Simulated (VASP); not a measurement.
# ZnPt (P4/mmm) in VASP: notebook

ZnPt is run at these levels: r2SCAN; tasks: single point.

Program: VASP 6.6.1. These are calculated values, not measurements. Logs are shortened: lines on timing, memory, paths and dates and some standing lists are left out, and cuts for length are marked.

## (1) The cell of the first run

The structure is tetragonal, space group P4/mmm (No. 123). Conventional cell: a = 2.805 Å, b = 2.805 Å, c = 3.380 Å, α = 90.00°, β = 90.00°, γ = 90.00°. Within 3.4 Å of Zn (site symmetry 4/mmm) lie 8 Pt at 2.61 Å and 6 Zn at 2.80 to 3.38 Å. Pt (site symmetry 4/mmm) has 8 Zn at 2.61 Å and 6 Pt at 2.80 to 3.38 Å within 3.4 Å.

## (2) Single point, r2SCAN (13.30 Å³/atom)

POSCAR

```
ZnPt
1.0
    2.8047943176      0.0000000000      0.0000000000
    0.0000000000      2.8047943176      0.0000000000
    0.0000000000      0.0000000000      3.3801670675
Zn Pt
1 1
Direct
    0.5000000000      0.5000000000      0.5000000000
    0.0000000000      0.0000000000      0.0000000000
```

INCAR.step1

```
SYSTEM = ZnPt
PREC = Accurate
ENCUT = 550
ISMEAR = 0
SIGMA = 0.1
LREAL = .FALSE.
LASPH = .TRUE.
NELM = 120
NBANDS = 22
GGA = PE
ALGO = Normal
EDIFF = 1E-5
LWAVE = .TRUE.
LCHARG = .FALSE.
GGA_COMPAT = .FALSE.
```

INCAR.step2

```
SYSTEM = ZnPt
PREC = Accurate
ENCUT = 550
EDIFF = 1E-6
ISMEAR = 0
SIGMA = 0.1
LREAL = .FALSE.
LASPH = .TRUE.
NELM = 120
ALGO = Normal
ISIF = 2
LWAVE = .FALSE.
LCHARG = .FALSE.
METAGGA = R2SCAN
LMIXTAU = .TRUE.
NBANDS = 22
ISTART = 1
GGA_COMPAT = .FALSE.
```

KPOINTS

```
Automatic mesh
0
G
  14 14 12
  0 0 0
```

Potentials or basis: VASP PAW PBE potentials, release 64 (Zn, Pt_sv_GW).

On the command line:

```sh
cat potpaw_PBE.64/Zn/POTCAR potpaw_PBE.64/Pt_sv_GW/POTCAR > POTCAR
cp INCAR.step1 INCAR
mpirun -np 1 vasp_std > vasp.out
cp INCAR.step2 INCAR
mpirun -np 1 vasp_std > vasp.out
```

OUTCAR:

```text
SYSTEM = ZnPt
   PREC = Accurate
   ENCUT = 550
   EDIFF = 1E-6
   ISMEAR = 0
   LREAL = .FALSE.
   LASPH = .TRUE.
   NELM = 120
   ISIF = 2
   METAGGA = R2SCAN
   ISTART = 1

 ion  position               nearest neighbor table
   1  0.500  0.500  0.500-   2 2.61   2 2.61   2 2.61   2 2.61   2 2.61   2 2.61   2 2.61   2 2.61

   2  0.000  0.000  0.000-   1 2.61   1 2.61   1 2.61   1 2.61   1 2.61   1 2.61   1 2.61   1 2.61

  LATTYP: Found a simple tetragonal cell.
 ALAT       =     2.8047943176
 C/A-ratio  =     1.2051390172

  Lattice vectors:

 A1 = (   2.8047943176,   0.0000000000,   0.0000000000)
 A2 = (   0.0000000000,   2.8047943176,   0.0000000000)
 A3 = (   0.0000000000,   0.0000000000,   3.3801670675)

Analysis of symmetry for initial positions (statically):
=====================================================================
 Subroutine PRICEL returns:
 Original cell was already a primitive cell.

 Routine SETGRP: Setting up the symmetry group for a
 simple tetragonal supercell.

 Subroutine GETGRP returns: Found 16 space group operations
 (whereof 16 operations were pure point group operations)
 out of a pool of 16 trial point group operations.

The static configuration has the point symmetry D_4h.

Analysis of symmetry for dynamics (positions and initial velocities):
=====================================================================
 Subroutine PRICEL returns:
 Original cell was already a primitive cell.

 Routine SETGRP: Setting up the symmetry group for a
 simple tetragonal supercell.

 Subroutine GETGRP returns: Found 16 space group operations
 (whereof 16 operations were pure point group operations)
 out of a pool of 16 trial point group operations.

The dynamic configuration has the point symmetry D_4h.

 Subroutine INISYM returns: Found 16 space group operations
 (whereof 16 operations are pure point group operations),
 and found     1 'primitive' translations

----------------------------------------------------------------------------------------

                                     Primitive cell

  volume of cell :      26.5913

  direct lattice vectors                    reciprocal lattice vectors
     2.804794318  0.000000000  0.000000000     0.356532382  0.000000000  0.000000000
     0.000000000  2.804794318  0.000000000     0.000000000  0.356532382  0.000000000
     0.000000000  0.000000000  3.380167067     0.000000000  0.000000000  0.295843365

  length of vectors
     2.804794318  2.804794318  3.380167067     0.356532382  0.356532382  0.295843365

  position of ions in fractional coordinates (direct lattice)
     0.500000000  0.500000000  0.500000000
     0.000000000  0.000000000  0.000000000

  ion indices of the primitive-cell ions
   primitive index   ion index
                 1           1
                 2           2

----------------------------------------------------------------------------------------

 KPOINTS: Automatic mesh

Automatic generation of k-mesh.
 Grid dimensions read from file:
 generate k-points for:   14   14   12

 Generating k-lattice:

  Cartesian coordinates                     Fractional coordinates (reciprocal lattice)
     0.025466599  0.000000000  0.000000000     0.071428571  0.000000000  0.000000000
     0.000000000  0.025466599  0.000000000     0.000000000  0.071428571  0.000000000
     0.000000000  0.000000000  0.024653614     0.000000000  0.000000000  0.083333333

  Length of vectors
     0.025466599  0.025466599  0.024653614

  Shift w.r.t. Gamma in fractional coordinates (k-lattice)
     0.000000000  0.000000000  0.000000000

 Subroutine IBZKPT returns following result:
 ===========================================

 Found    252 irreducible k-points:

 Following reciprocal coordinates:
            Coordinates               Weight
  0.000000  0.000000  0.000000      1.000000
  0.071429  0.000000  0.000000      4.000000
  0.142857  0.000000  0.000000      4.000000
  0.214286  0.000000  0.000000      4.000000
  0.285714  0.000000  0.000000      4.000000
  0.357143  0.000000  0.000000      4.000000
[... 16 lines left out ...]
  0.285714  0.214286  0.000000      8.000000
  0.357143  0.214286  0.000000      8.000000
 [... further k-points ...]
   k-points           NKPTS =    252   k-points in BZ     NKDIM =    252   number of bands    NBANDS=     22
   number of dos      NEDOS =    301   number of ions     NIONS =      2
   total plane-waves  NPLWV =  16128
   dimension x,y,z NGX =    24 NGY =   24 NGZ =   28
   dimension x,y,z NGXF=    48 NGYF=   48 NGZF=   56
   ions per type =               1   1
   NGX,Y,Z   is equivalent  to a cutoff of  14.23, 14.23, 13.77 a.u.
   NGXF,Y,Z  is equivalent  to a cutoff of  28.45, 28.45, 27.54 a.u.
 SYSTEM =  ZnPt
   PREC   = accura    normal or accurate (medium, high low for compatibility)
   ISTART =      1    job   : 0-new  1-cont  2-samecut
   ICHARG =      0    charge: 1-file 2-atom 10-const
   ISPIN  =      1    spin polarized calculation?
   LNONCOLLINEAR =      F non collinear calculations
   LSORBIT =      F    spin-orbit coupling
   LASPH  =      T    aspherical Exc in radial PAW
   ENCUT  =  550.0 eV  40.42 Ry    6.36 a.u.   5.36  5.36  6.46*2*pi/ulx,y,z
   NELM   =    120;   NELMIN=  2; NELMDL=  0     # of ELM steps
   EDIFF  = 0.1E-05   stopping-criterion for ELM
   LREAL  =      F    real-space projection
   EDIFFG = 0.1E-04   stopping-criterion for IOM
   NSW    =      0    number of steps for IOM
   IBRION =     -1    ionic relax: 0-MD 1-quasi-New 2-CG
   NFREE  =      0    steps in history (QN), initial steepest desc. (CG)
   ISIF   =      2    stress and relaxation
   ISYM   =      2    0-nonsym 1-usesym 2-fastsym
   POTIM  = 0.5000    time-step for ionic-motion
   TEBEG  =    0.0;   TEEND  =   0.0 temperature during run
   PSTRESS=    0.0 pullay stress
   NELECT =      30.0000    total number of electrons
   NUPDOWN=      -1.0000    fix difference up-down
   EMIN   =  10.00;   EMAX   =-10.00  energy-range for DOS
   EFERMI =   0.00;   METHOD = LEGACY
   ISMEAR =     0;   SIGMA  =   0.10  broadening in eV -4-tet -1-fermi 0-gaus
   EFERMI_NEDOS =   21; number of points for ismear=-14 and -15
   IALGO  =     38    algorithm
   IMIX   =      4    mixing-type and parameters
     AMIX     =   0.40;   BMIX     =  1.00
     AMIX_MAG =   1.60;   BMIX_MAG =  1.00
  volume/ion in A,a.u.               =      13.30        89.72
  Fermi-wavevector in a.u.,A,eV,Ry     =   1.704257  3.220579 39.518029  2.904493
  Thomas-Fermi vector in A             =   2.783694
   LORBIT       =      0    0 simple, 1 ext, 2 COOP (PROOUT), +10 PAW based schemes
   METAGGA = R2SCAN    functional components
   LHFCALC =     F    Hartree Fock is set to
   AEXX    =    0.0000 exact exchange contribution
   IVDW    =     0    specifies the selected vdW correction
   LEPSILON=     F    determine dielectric tensor
   LRPA    =     F    only Hartree local field effects (RPA)
 non-spin polarized calculation
 Gauss-broadening in eV      SIGMA  =   0.10
  energy-cutoff  :      550.00
  volume of cell :       26.59
 maximum number of plane-waves:       795
 NGX is ok and might be reduce to    24
   NGX = 11   NGY = 11   NGZ = 13

 number of electron      30.0000001 magnetization

 Free energy of the ion-electron system (eV)
  ---------------------------------------------------
  ext. energy  EPLUGINS =         0.00000000
  ---------------------------------------------------
  free energy    TOTEN  =       -61.48589784 eV

  energy without entropy =      -61.48446832  energy(sigma->0) =      -61.48518308

 E-fermi :   8.0020     XC(G=0): -14.8604

 val. band max:        7.9946635751   @ k =   0.4286   0.1429   0.5000
 cond. band min:       8.0031099267   @ k =   0.4286   0.0714   0.4167
 fundamental gap:      0.0084463516
 Fermi energy:         8.0020472130

 k-point     1 :       0.0000    0.0000    0.0000
  band No.  band energies     occupation
      1     -92.6612      2.00000
      2     -46.2977      2.00000
      3     -46.2043      2.00000
      4     -46.2043      2.00000
      5      -3.4983      2.00000
      6      -0.4928      2.00000
[... 14 lines left out ...]
     21      25.0907      0.00000
     22      26.4180      0.00000

 k-point     2 :       0.0714    0.0000    0.0000
  band No.  band energies     occupation
      1     -92.6607      2.00000
      2     -46.2968      2.00000
      3     -46.2168      2.00000
      4     -46.2033      2.00000
      5      -3.3734      2.00000
      6      -0.4517      2.00000
[... 14 lines left out ...]
     21      25.7489      0.00000
     22      26.5135      0.00000

 k-point     3 :       0.1429    0.0000    0.0000
  band No.  band energies     occupation
      1     -92.6590      2.00000
      2     -46.2934      2.00000
      3     -46.2513      2.00000
      4     -46.2004      2.00000
      5      -3.0073      2.00000
      6      -0.3511      2.00000
[... 14 lines left out ...]
     21      26.6574      0.00000
     22      27.8548      0.00000

 k-point     4 :       0.2143    0.0000    0.0000
  band No.  band energies     occupation
      1     -92.6564      2.00000
      2     -46.3007      2.00000
      3     -46.2887      2.00000
      4     -46.1962      2.00000
      5      -2.4259      2.00000
      6      -0.2216      2.00000
[... 14 lines left out ...]
     21      26.3317      0.00000
     22      28.8404      0.00000

 k-point     5 :       0.2857    0.0000    0.0000
  band No.  band energies     occupation
      1     -92.6542      2.00000
      2     -46.3558      2.00000
      3     -46.2839      2.00000
      4     -46.1920      2.00000
      5      -1.6747      2.00000
      6      -0.0783      2.00000
[... 14 lines left out ...]
     21      25.1696      0.00000
     22      27.8537      0.00000

 k-point     6 :       0.3571    0.0000    0.0000
  band No.  band energies     occupation
      1     -92.6522      2.00000
      2     -46.4057      2.00000
      3     -46.2794      2.00000
      4     -46.1879      2.00000
      5      -0.8362      2.00000
      6       0.0602      2.00000
[... 14 lines left out ...]
     21      23.5855      0.00000
     22      25.9972      0.00000

 k-point     7 :       0.4286    0.0000    0.0000
  band No.  band energies     occupation
      1     -92.6507      2.00000
      2     -46.4395      2.00000
      3     -46.2763      2.00000
      4     -46.1851      2.00000
      5      -0.1189      2.00000
      6       0.2087      2.00000
[... 324 lines left out ...]
      6       0.2153      2.00000
[... 14 lines left out ...]
     21      21.8767      0.00000
     22      24.5662      0.00000

 k-point    21 :       0.5000    0.1429    0.0000
  band No.  band energies     occupation
      1     -92.6480      2.00000
      2     -46.4465      2.00000
      3     -46.2711      2.00000
      4     -46.2298      2.00000
      5       0.0562      2.00000
      6       0.2176      2.00000
[... 14 lines left out ...]
     21      20.5798      0.00000
     22      24.5355      0.00000

 k-point    22 :       0.2143    0.2143    0.0000
  band No.  band energies     occupation
      1     -92.6524      2.00000
      2     -46.2937      2.00000
      3     -46.2905      2.00000
      4     -46.2801      2.00000
      5      -1.4923      2.00000
      6      -0.0142      2.00000
[... 14 lines left out ...]
     21      26.4314      0.00000
     22      26.5153      0.00000

 k-point    23 :       0.2857    0.2143    0.0000
  band No.  band energies     occupation
      1     -92.6499      2.00000
      2     -46.3467      2.00000
      3     -46.2869      2.00000
      4     -46.2750      2.00000
      5      -0.9392      2.00000
      6       0.0373      2.00000
[... 14 lines left out ...]
     21      24.8991      0.00000
     22      25.4876      0.00000

 k-point    24 :       0.3571    0.2143    0.0000
  band No.  band energies     occupation
      1     -92.6476      2.00000
      2     -46.3954      2.00000
      3     -46.2824      2.00000
      4     -46.2704      2.00000
      5      -0.4890      2.00000
      6       0.0609      2.00000
[... 14 lines left out ...]
     21      23.3255      0.00000
     22      24.6317      0.00000

 [... further k-points ...]

------------------------ aborting loop because EDIFF is reached ----------------------------------------

  FORCE on cell =-STRESS in cart. coord.  units (eV):
  Direction    XX          YY          ZZ          XY          YZ          ZX
  --------------------------------------------------------------------------------------
  -------------------------------------------------------------------------------------
  Total        2.2972756      2.2972756      2.3022603      0.0000000     -0.0000000      0.0000000
  in kB      138.4151013    138.4151013    138.7154390      0.0000000     -0.0000000      0.0000000
  external PRESSURE =     138.5152139 kB  Pullay stress =       0.0000000 kB

 VOLUME and BASIS-vectors are now :
 -----------------------------------------------------------------------------
  energy-cutoff  :      550.00
  volume of cell :       26.59
      direct lattice vectors                 reciprocal lattice vectors
     2.804794318  0.000000000  0.000000000     0.356532382  0.000000000  0.000000000
     0.000000000  2.804794318  0.000000000     0.000000000  0.356532382  0.000000000
     0.000000000  0.000000000  3.380167067     0.000000000  0.000000000  0.295843365

 POSITION                                       TOTAL-FORCE (eV/Angst)
 -----------------------------------------------------------------------------------
      1.40240      1.40240      1.69008         0.000000      0.000000      0.000000
      0.00000      0.00000      0.00000         0.000000      0.000000      0.000000
 -----------------------------------------------------------------------------------
    total drift:                                0.000000      0.000000     -0.000000

  FREE ENERGIE OF THE ION-ELECTRON SYSTEM (eV)
  ---------------------------------------------------
  free  energy   TOTEN  =       -61.4858978405 eV

  energy  without entropy=      -61.4844683156  energy(sigma->0) =      -61.48518308
```

It took 2.6 min on 1 thread of Intel Xeon 6975P-C (Granite Rapids), shared host; peak memory 0.3 GiB.

What came out:

```yaml
Free_energy: -61.4859 eV
Pressure: 13.9 GPa
Band_gap_on_the_k_mesh: zero (bands 15 and 16 overlap by 5.55 eV)
```

Caveat: the cell stands under pressure; the PAW data sets were made with another functional, which shifts forces and pressure a little; spin-orbit coupling is left out, which moves the levels of the heavy elements.

## (3) Single point, r2SCAN (13.72 Å³/atom)

This run uses another cell than the first one, of 13.72 Å³/atom.

POSCAR

```
ZnPt
1.0
    2.8291053260      0.0000000000      0.0000000000
    0.0000000000      2.8291053260      0.0000000000
    0.0000000000      0.0000000000      3.4283555211
Zn Pt
1 1
Direct
    0.5000000000      0.5000000000      0.5000000000
    0.0000000000      0.0000000000      0.0000000000
```

INCAR.step1

```
SYSTEM = ZnPt
PREC = Accurate
ENCUT = 550
ISMEAR = 0
SIGMA = 0.1
LREAL = .False.
LASPH = .True.
NELM = 120
NBANDS = 22
GGA = PE
ALGO = Normal
EDIFF = 1E-5
LWAVE = .True.
LCHARG = .False.
GGA_COMPAT = .False.
```

INCAR.step2

```
SYSTEM = ZnPt
PREC = Accurate
ENCUT = 550
EDIFF = 1E-6
ISMEAR = 0
SIGMA = 0.1
LREAL = .False.
LASPH = .True.
NELM = 120
ALGO = Normal
ISIF = 2
LWAVE = .False.
LCHARG = .False.
METAGGA = R2SCAN
LMIXTAU = .True.
NBANDS = 22
ISTART = 1
GGA_COMPAT = .False.
```

KPOINTS

```
regular mesh
0
Gamma
  14 14 12
  0 0 0
```

Potentials or basis: VASP PAW PBE potentials, release 64 (Zn, Pt_sv_GW).

On the command line:

```sh
cat potpaw_PBE.64/Zn/POTCAR potpaw_PBE.64/Pt_sv_GW/POTCAR > POTCAR
cp INCAR.step1 INCAR
mpirun -np 1 vasp_std > vasp.out
cp INCAR.step2 INCAR
mpirun -np 1 vasp_std > vasp.out
```

Run time: 4 min. Hardware: 1 thread of Intel Xeon Platinum 8488C (Sapphire Rapids), shared host; peak memory 0.3 GiB.

The run converged. Its results:

```yaml
Free_energy: -61.5435 eV
Pressure: 6.0 GPa
Band_gap_on_the_k_mesh: zero (bands 15 and 16 overlap by 5.46 eV)
```

Stress tensor (GPa, compression positive):
```
6.04 0.00 0.00
0.00 6.04 0.00
0.00 0.00 5.96
```

Levels at points of the mesh, in eV from the Fermi level:
```
           k point  band 12  band 13  band 14  band 15  band 16  band 17  band 18  band 19
(0.00, 0.00, 0.00)    -4.36    -1.70    -1.70    -1.14     2.81     8.95     8.95    10.16
(0.50, 0.00, 0.00)    -4.70    -4.34    -3.03    -1.82     1.29     9.90    10.50    12.63
(0.50, 0.50, 0.00)    -2.82    -2.82    -0.53    -0.53     0.20     5.56     6.42     9.99
(0.00, 0.00, 0.50)    -5.43    -2.74    -2.74    -2.04    -1.23    12.83    14.89    14.99
(0.50, 0.00, 0.50)    -2.37    -2.03    -1.80    -1.43    -1.32     3.46     4.93    14.62
(0.50, 0.50, 0.50)    -5.69    -1.41     0.22     3.33     5.42     5.42     5.81     7.76
```

Caveat: the cell stands under pressure; the PAW data sets were made with another functional, which shifts forces and pressure a little; spin-orbit coupling is left out, which moves the levels of the heavy elements.
